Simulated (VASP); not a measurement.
**ZrCu with and without spin-orbit coupling**

What does spin-orbit coupling change in ZrCu, and what does it cost? All runs use r2SCAN. Left out of this account: 1 further run (self-consistent run: a reference on another mesh). The start is a computed cell from the Materials Project.

Calculated with VASP 6.6.1; r2SCAN; plane waves and PAW (Zr_sv, Cu), in the first sound run; inputs show where later runs differ.

## (1) Set-up

The structure is monoclinic, space group P2_1/m (No. 11). The conventional cell has a = 3.242 Å, b = 4.138 Å, c = 5.510 Å, α = 90.00°, β = 105.91°, γ = 90.00°. Nearest to Zr lie 7 Cu at 2.76 to 2.95 Å. Nearest to Cu lie 2 Cu at 2.53 Å and 7 Zr at 2.76 to 2.95 Å. Farther neighbours are not listed.

Structure file:

```xyz
4
Lattice="3.2422 0.0000 0.0000 0.0000 4.1382 0.0000 -1.5104 0.0000 5.2985" Properties=species:S:1:pos:R:3 pbc="T T T"
Zr    0.8507    3.1037    1.0262
Zr    0.8812    1.0346    4.2723
Cu   -0.7712    3.1037    3.3788
Cu    2.5030    1.0346    1.9197
```

## (2) Bands along the symmetry lines (r2SCAN)

Levels along the symmetry lines show where the bands peak and cross; KPOINTS_OPT computes them in the converged potential. r2SCAN adds the kinetic-energy density, costs more than a GGA and is run with LASPH.

Input file INCAR:

```
SYSTEM = ZrCu
PREC = Accurate
ENCUT = 400
EDIFF = 1E-06
NELM = 100
ISMEAR = -1
SIGMA = 0.05
LREAL = .FALSE.
ALGO = Normal
METAGGA = R2SCAN
LASPH = .TRUE.
NBANDS = 37
LORBIT = 11
LWAVE = .FALSE.
LCHARG = .FALSE.
KPAR = 4
```

Input file POSCAR:

```
ZrCu
1.0
    3.2421890000      0.0000000000      0.0000000000
    0.0000000000      4.1382160000      0.0000000000
   -1.5103620000      0.0000000000      5.2984990000
Zr Cu
2 2
Direct
    0.3525980000      0.7500000000      0.1936750000
    0.6474020000      0.2500000000      0.8063250000
    0.0592170000      0.7500000000      0.6376970000
    0.9407830000      0.2500000000      0.3623030000
```

Input file KPOINTS:

```
Automatic mesh
0
Gamma
8 7 5
0 0 0
```

Input file KPOINTS_OPT:

```
Line mode
16
Line-mode
Reciprocal
  0.00000000   0.00000000   0.00000000 GAMMA
  0.00000000   0.00000000   0.50000000 Y

  0.00000000   0.00000000   0.50000000 Y
 -0.45341460   0.00000000   0.71122155 H

 -0.45341460   0.00000000   0.71122155 H
 -0.50000000   0.00000000   0.50000000 C

 -0.50000000   0.00000000   0.50000000 C
 -0.50000000   0.50000000   0.50000000 E

 -0.50000000   0.50000000   0.50000000 E
 -0.54658540   0.50000000   0.28877845 M1

 -0.54658540   0.50000000   0.28877845 M1
 -0.50000000   0.50000000   0.00000000 A

 -0.50000000   0.50000000   0.00000000 A
 -0.50000000   0.00000000   0.00000000 X

 -0.50000000   0.00000000   0.00000000 X
 -0.54658540   0.00000000   0.28877845 H1

 -0.45341460   0.50000000   0.71122155 M
  0.00000000   0.50000000   0.50000000 D

  0.00000000   0.50000000   0.50000000 D
  0.00000000   0.50000000   0.00000000 Z

  0.00000000   0.00000000   0.50000000 Y
  0.00000000   0.50000000   0.50000000 D
```

Potentials, in the order of the species: Zr_sv and Cu (PBE family, release 64).

Started as:

```
$ mpirun -np 4 vasp_std
```

Log:

```text
[banner, memory and clock lines left out]
running    4 mpi-ranks, on    1 nodes
 distrk:  each k-point on    1 cores,    4 groups
 distr:  one band on    1 cores,    1 groups

 POSCAR found type information on POSCAR ZrCu
 POSCAR found :  2 types and       4 ions
|                                                                             |
|               ----> ADVICE to this user running VASP <----                  |
|                                                                             |
|     You enforced a specific xc type in the INCAR file but a different       |
|     [... a line on the potential file left out ...]
|     I HOPE YOU KNOW WHAT YOU ARE DOING!                                     |
|                                                                             |

 LDA part: xc-table for (None), standard interpolation
 POSCAR, INCAR and KPOINTS ok, starting setup
 FFT: planning ... GRIDC
 FFT: planning ... GRID_SOFT
 FFT: planning ... GRID
 WAVECAR not read
 entering main loop
       N       E                     dE             d eps       ncg     rms          rms(c)
DAV:   1     0.413555007111E+03    0.41356E+03   -0.18207E+04  6373   0.140E+03
DAV:   2    -0.353905221118E+02   -0.44895E+03   -0.42448E+03  6475   0.382E+02
DAV:   3    -0.807110586295E+02   -0.45321E+02   -0.41610E+02  8882   0.124E+02
DAV:   4    -0.873558509088E+02   -0.66448E+01   -0.63797E+01 11088   0.317E+01
DAV:   5    -0.876608657463E+02   -0.30501E+00   -0.30477E+00  8939   0.675E+00    0.269E+01
DAV:   6    -0.756570939557E+02    0.12004E+02   -0.79650E+01  8707   0.170E+02    0.164E+01
DAV:   7    -0.677066091002E+02    0.79505E+01   -0.22074E+01  8966   0.586E+01    0.401E+00
DAV:   8    -0.677817463860E+02   -0.75137E-01   -0.24770E+00  9416   0.235E+01    0.359E+00
DAV:   9    -0.677551974818E+02    0.26549E-01   -0.13057E+00  9104   0.217E+01    0.232E+00
DAV:  10    -0.676689549158E+02    0.86243E-01   -0.23978E-01  8036   0.941E+00    0.499E-01
DAV:  11    -0.676772302484E+02   -0.82753E-02   -0.26560E-02  8856   0.118E+00    0.186E-01
DAV:  12    -0.676773685697E+02   -0.13832E-03   -0.99609E-04  9362   0.255E-01    0.291E-02
DAV:  13    -0.676773881847E+02   -0.19615E-04   -0.48578E-05  8816   0.503E-02    0.181E-02
DAV:  14    -0.676773952769E+02   -0.70922E-05   -0.11873E-05  9499   0.461E-02    0.953E-03
DAV:  15    -0.676773933333E+02    0.19436E-05   -0.40587E-06  7155   0.390E-02    0.893E-04
DAV:  16    -0.676773935815E+02   -0.24822E-06   -0.34470E-07  4374   0.464E-03
   1 F= -.67677394E+02 E0= -.67662163E+02  d E =-.304619E-01
 Start KPOINTS_OPT (optional k-point list driver)
k-point batch [1-84\176]
       N       E                     dE             ncg
DAV:   1     0.215070132609E+05   -0.77548E+05     6393
DAV:   2    -0.165034896488E+05   -0.38011E+05     6483
DAV:   3    -0.203353391695E+05   -0.38318E+04     8450
DAV:   4    -0.207622019668E+05   -0.42686E+03    11342
DAV:   5    -0.207797707108E+05   -0.17569E+02     8617
DAV:   6    -0.207802501945E+05   -0.47948E+00     9317
DAV:   7    -0.207802628100E+05   -0.12615E-01     8820
DAV:   8    -0.207802633991E+05   -0.58909E-03     9605
DAV:   9    -0.207802634137E+05   -0.14583E-04     6164
DAV:  10    -0.207802634142E+05   -0.58182E-06     4474
[...]
k-point batch [169-176\176]
       N       E                     dE             ncg
DAV:   1     0.960999253774E+05   -0.58210E+04      629
DAV:   2     0.925570476442E+05   -0.35429E+04      617
DAV:   3     0.921801703342E+05   -0.37688E+03      831
DAV:   4     0.921282107777E+05   -0.51960E+02     1056
DAV:   5     0.921267792046E+05   -0.14316E+01      792
DAV:   6     0.921267424492E+05   -0.36755E-01      832
DAV:   7     0.921267415799E+05   -0.86925E-03      856
DAV:   8     0.921267415459E+05   -0.34017E-04      888
DAV:   9     0.921267415450E+05   -0.95782E-06      568
```

Run time: 3.5 min. Hardware: 4 MPI ranks of Intel Xeon Platinum 8259CL at 2.50GHz (Skylake/Cascade Lake), shared host; peak memory 1.3 GiB; 14 min of CPU time.

The logs omit lines about the potential files and the build; timing stands in the text.

Parts of OUTCAR (step 2):

```text
ion  position               nearest neighbor table
   1  0.353  0.750  0.194-   4 2.76   4 2.76   4 2.79   4 2.79   3 2.86   3 2.86   3 2.95   2 3.30
                             2 3.30   2 3.37   2 3.37   2 3.85   2 3.85
   2  0.647  0.250  0.806-   3 2.76   3 2.76   3 2.79   3 2.79   4 2.86   4 2.86   4 2.95   1 3.30
                             1 3.30   1 3.37   1 3.37   1 3.85   1 3.85
   3  0.059  0.750  0.638-   4 2.53   4 2.53   2 2.76   2 2.76   2 2.79   2 2.79   1 2.86   1 2.86
                             1 2.95
   4  0.941  0.250  0.362-   3 2.53   3 2.53   1 2.76   1 2.76   1 2.79   1 2.79   2 2.86   2 2.86
                             2 2.95

  LATTYP: Found a simple monoclinic cell.
 ALAT       =     3.2421890000
 B/A-ratio  =     1.2763648264
 C/A-ratio  =     1.6993343238
 COS(beta)  =    -0.2741346248

 Subroutine GETGRP returns: Found  4 space group operations
 (whereof  2 operations were pure point group operations)

The static configuration has the point symmetry S_2 .
 The point group associated with its full space group is C_2h.

 Found     84 irreducible k-points:

   k-points           NKPTS =     84   k-points in BZ     NKDIM =     84   number of bands    NBANDS=     37

   dimension x,y,z NGX =    24 NGY =   28 NGZ =   36
   dimension x,y,z NGXF=    48 NGYF=   56 NGZF=   72

   ENCUT  =  400.0 eV  29.40 Ry    5.42 a.u.   5.29  6.75  8.98*2*pi/ulx,y,z

   NELECT =      46.0000    total number of electrons

 k-points in reciprocal lattice and weights: Automatic mesh
   0.00000000  0.00000000  0.00000000       0.004
   0.12500000  0.00000000 -0.00000000       0.007
   0.25000000  0.00000000 -0.00000000       0.007
   0.37500000  0.00000000 -0.00000000       0.007
   0.50000000  0.00000000 -0.00000000       0.004
   0.00000000  0.14285714  0.00000000       0.007
   0.12500000  0.14285714 -0.00000000       0.014
   0.25000000  0.14285714 -0.00000000       0.014
   0.37500000  0.14285714 -0.00000000       0.014
[...]
-0.25000000  0.42857143  0.40000000       0.014
  -0.12500000  0.42857143  0.40000000       0.014

 average (electrostatic) potential at core
       1 -80.7583       2 -80.7583       3 -68.8555       4 -68.8555

 E-fermi :   8.3118

 k-point     1 :       0.0000    0.0000    0.0000
  band No.  band energies     occupation
    ...
     19       5.2660      2.00000
     20       5.2819      2.00000
     21       7.3554      2.00000
     22       7.6126      2.00000
     23       8.1444      1.93212
     24       9.0462      0.00000
     25      10.5931      0.00000
     26      10.8634      0.00000
     27      10.9432      0.00000
     28      11.1986      0.00000
    ...

 k-point     2 :       0.1250    0.0000   -0.0000
  band No.  band energies     occupation
    ...
     19       5.2779      2.00000
     20       5.4130      2.00000
     21       7.2863      2.00000
     22       7.7394      1.99998
     23       8.3215      0.90371
     24       9.0958      0.00000
     25       9.5689      0.00000
     26      10.5044      0.00000
     27      10.5353      0.00000
     28      11.0877      0.00000
    ...

 k-point     3 :       0.2500    0.0000   -0.0000
  band No.  band energies     occupation
    ...
     19       5.2456      2.00000
     20       5.7803      2.00000
     21       7.0731      2.00000
     22       7.9847      1.99712
     23       8.1507      1.92331
     24       8.8629      0.00003
     25       9.3448      0.00000
     26       9.9411      0.00000
     27      10.2083      0.00000
     28      11.3416      0.00000
    ...

  Total       -1.1307006     -1.4303140     -1.4972329      0.0000000      0.0000000      0.0573651
  in kB      -25.4831944    -32.2357398    -33.7439264      0.0000000      0.0000000      1.2928667
  external PRESSURE =     -30.4876202 kB  Pullay stress =       0.0000000 kB

  energy-cutoff  :      400.00
  volume of cell :       71.09
      direct lattice vectors                 reciprocal lattice vectors
     3.242189000  0.000000000  0.000000000     0.308433592  0.000000000  0.087920443
     0.000000000  4.138216000  0.000000000     0.000000000  0.241650025  0.000000000
    -1.510362000  0.000000000  5.298499000     0.000000000  0.000000000  0.188732696

 POSITION                                       TOTAL-FORCE (eV/Angst)
 -----------------------------------------------------------------------------------
      0.85067      3.10366      1.02619        -0.066936      0.000000      0.146676
      0.88116      1.03455      4.27231         0.066936      0.000000     -0.146676
     -0.77116      3.10366      3.37884         0.097672      0.000000      0.030720
      2.50299      1.03455      1.91966        -0.097672      0.000000     -0.030720
 -----------------------------------------------------------------------------------
    total drift:                                0.000000      0.000000     -0.000000

  FREE ENERGIE OF THE ION-ELECTRON SYSTEM (eV)
  ---------------------------------------------------
  free  energy   TOTEN  =       -67.6773935815 eV

  energy  without entropy=      -67.6469316502  energy(sigma->0) =      -67.66216262

 total charge
# of ion       s       p       d       tot
------------------------------------------
    1        2.195   5.980   1.504   9.679
    2        2.195   5.980   1.504   9.679
    3        0.566   0.442   9.096  10.104
    4        0.566   0.442   9.096  10.104
--------------------------------------------------
tot          5.521  12.844  21.201  39.566

[... 3 further parts left out ...]
```

The k-mesh is coarse for a metal. The PAW data sets were made with PBE, which is usual practice but a small mismatch for other functionals. At this level the cell is under a tension of 3.0 GPa, so at these settings it is away from equilibrium.

Numbers from this step:

| Quantity | Value |
| --- | --- |
| electronic steps | 16 |
| electrons | 46 |
| bands | 37 |
| irreducible k points | 84 |
| symmetry operations | 4 |
| free energy (TOTEN) | -67.6774 eV |
| energy at zero smearing | -67.6622 eV |
| Fermi energy | 8.312 eV |
| pressure | -3.049 GPa |
| metallic | yes |

The electronic bands at the labelled points (eV, zero at the Fermi level; # counts the bands kept):

| point | #12 | #13 | #14 | #15 | #16 | #17 | #18 | #19 |
| --- | --- | --- | --- | --- | --- | --- | --- | --- |
| Γ | -3.03 | -0.96 | -0.70 | -0.17 | 0.73 | 2.28 | 2.55 | 2.63 |
| 0.47 of the way | -3.03 | -1.16 | -0.68 | -0.13 | 0.80 | 1.36 | 2.32 | 2.90 |
| Y | -3.03 | -1.30 | -0.66 | -0.06 | 0.74 | 0.79 | 2.30 | 2.40 |
| 0.47 of the way | -2.94 | -0.72 | -0.59 | -0.34 | 0.76 | 1.20 | 1.55 | 2.51 |
| H | -2.02 | -1.56 | -1.28 | -0.12 | 0.42 | 0.58 | 1.64 | 1.93 |
| 0.47 of the way | -2.26 | -1.33 | -1.24 | -0.18 | 0.39 | 0.55 | 1.27 | 2.51 |
| C | -2.40 | -1.21 | -1.21 | -0.12 | 0.36 | 0.48 | 1.03 | 2.92 |
| 0.47 of the way | -2.38 | -1.52 | -1.18 | -0.26 | 0.12 | 0.37 | 0.60 | 2.79 |
| E | -2.43 | -0.91 | -0.91 | -0.37 | -0.37 | 0.23 | 0.23 | 3.27 |
| 0.53 of the way | -2.43 | -1.09 | -1.09 | -0.33 | -0.33 | 0.37 | 0.37 | 3.24 |
| M1 | -2.43 | -1.27 | -1.27 | -0.31 | -0.31 | 0.50 | 0.50 | 3.20 |
| 0.53 of the way | -2.43 | -1.18 | -1.18 | -0.38 | -0.38 | 0.40 | 0.40 | 3.29 |
| A | -2.44 | -1.06 | -1.06 | -0.44 | -0.44 | 0.31 | 0.31 | 3.32 |
| 0.53 of the way | -2.38 | -1.57 | -1.34 | -0.36 | 0.15 | 0.29 | 0.68 | 2.94 |
| X | -2.39 | -1.32 | -1.23 | 0.05 | 0.19 | 0.32 | 1.07 | 2.83 |
| 0.53 of the way | -2.25 | -1.41 | -1.26 | -0.18 | 0.37 | 0.51 | 1.27 | 2.57 |
| H1 | -2.02 | -1.56 | -1.28 | -0.12 | 0.42 | 0.58 | 1.64 | 1.93 |
| jump to M | -2.43 | -1.27 | -1.27 | -0.31 | -0.31 | 0.50 | 0.50 | 3.20 |
| 0.47 of the way | -2.85 | -1.89 | -1.89 | 0.31 | 0.31 | 1.10 | 1.10 | 2.66 |
| D | -3.03 | -1.97 | -1.97 | 0.52 | 0.52 | 2.20 | 2.20 | 2.24 |
| 0.47 of the way | -3.03 | -1.52 | -1.52 | 0.32 | 0.32 | 1.87 | 1.87 | 2.32 |
| Z | -2.97 | -0.82 | -0.82 | -0.06 | -0.06 | 1.55 | 1.55 | 2.34 |
| jump to Y | -3.03 | -1.30 | -0.66 | -0.06 | 0.74 | 0.79 | 2.30 | 2.40 |
| 0.53 of the way | -2.95 | -1.75 | -1.38 | -0.24 | 1.09 | 1.33 | 2.41 | 2.57 |
| D | -3.03 | -1.97 | -1.97 | 0.52 | 0.52 | 2.20 | 2.20 | 2.24 |

Of the projections kept (Zr, Cu), the largest for each band there; the rest of the weight can lie on other orbitals:

| point | #12 | #13 | #14 | #15 | #16 | #17 | #18 | #19 |
| --- | --- | --- | --- | --- | --- | --- | --- | --- |
| Γ | Cu 0.99 | Cu 0.54 | Zr 0.63 | Zr 0.73 | Zr 0.80 | Cu 0.57 | Zr 0.99 | Zr 0.84 |
| Y | Cu 0.99 | Zr 0.62 | Zr 0.69 | Zr 0.60 | Zr 0.98 | Zr 0.71 | Zr 0.88 | Zr 0.86 |
| H | Cu 0.87 | Cu 0.67 | Zr 0.73 | Zr 0.59 | Zr 0.66 | Zr 0.69 | Zr 0.69 | Zr 0.75 |
| C | Cu 0.91 | Zr 0.74 | Cu 0.58 | Cu 0.62 | Zr 0.64 | Zr 0.75 | Zr 0.68 | Zr 0.83 |
| E | Cu 0.84 | Zr 0.64 | Zr 0.64 | Cu 0.51 | Cu 0.51 | Zr 0.69 | Zr 0.69 | Zr 0.92 |
| M1 | Cu 0.83 | Zr 0.58 | Zr 0.58 | Zr 0.74 | Zr 0.74 | Cu 0.61 | Cu 0.61 | Zr 0.93 |

Force by atom:

| atom | x (eV/Å) | y (eV/Å) | z (eV/Å) | size |
| --- | --- | --- | --- | --- |
| Zr1 | -0.067 | 0.000 | 0.147 | 0.161 |
| Zr2 | 0.067 | 0.000 | -0.147 | 0.161 |
| Cu3 | 0.098 | 0.000 | 0.031 | 0.102 |
| Cu4 | -0.098 | 0.000 | -0.031 | 0.102 |

There is no gap at this level.

(Continued in part 2 of 4.)

[Lines on the potential files, build, host, timing and source positions are cut from VASP's logs without a mark.]

[Logs are printed without paths, hosts, clocks, repeated set-up lines and the standing remarks that a program may print on its own settings, such as how far it seeks lower states.]

[Hosts, paths, dates, database ids (printed as entryN), source tags and the programs' standing remarks are cut or masked in the printed files.]

[A measured line is paired with the nearest computed mode of its activity, which favours agreement.]

[In band tables of VASP the shares of atoms and orbitals are scaled to a sum of 1 inside the atoms' spheres.]
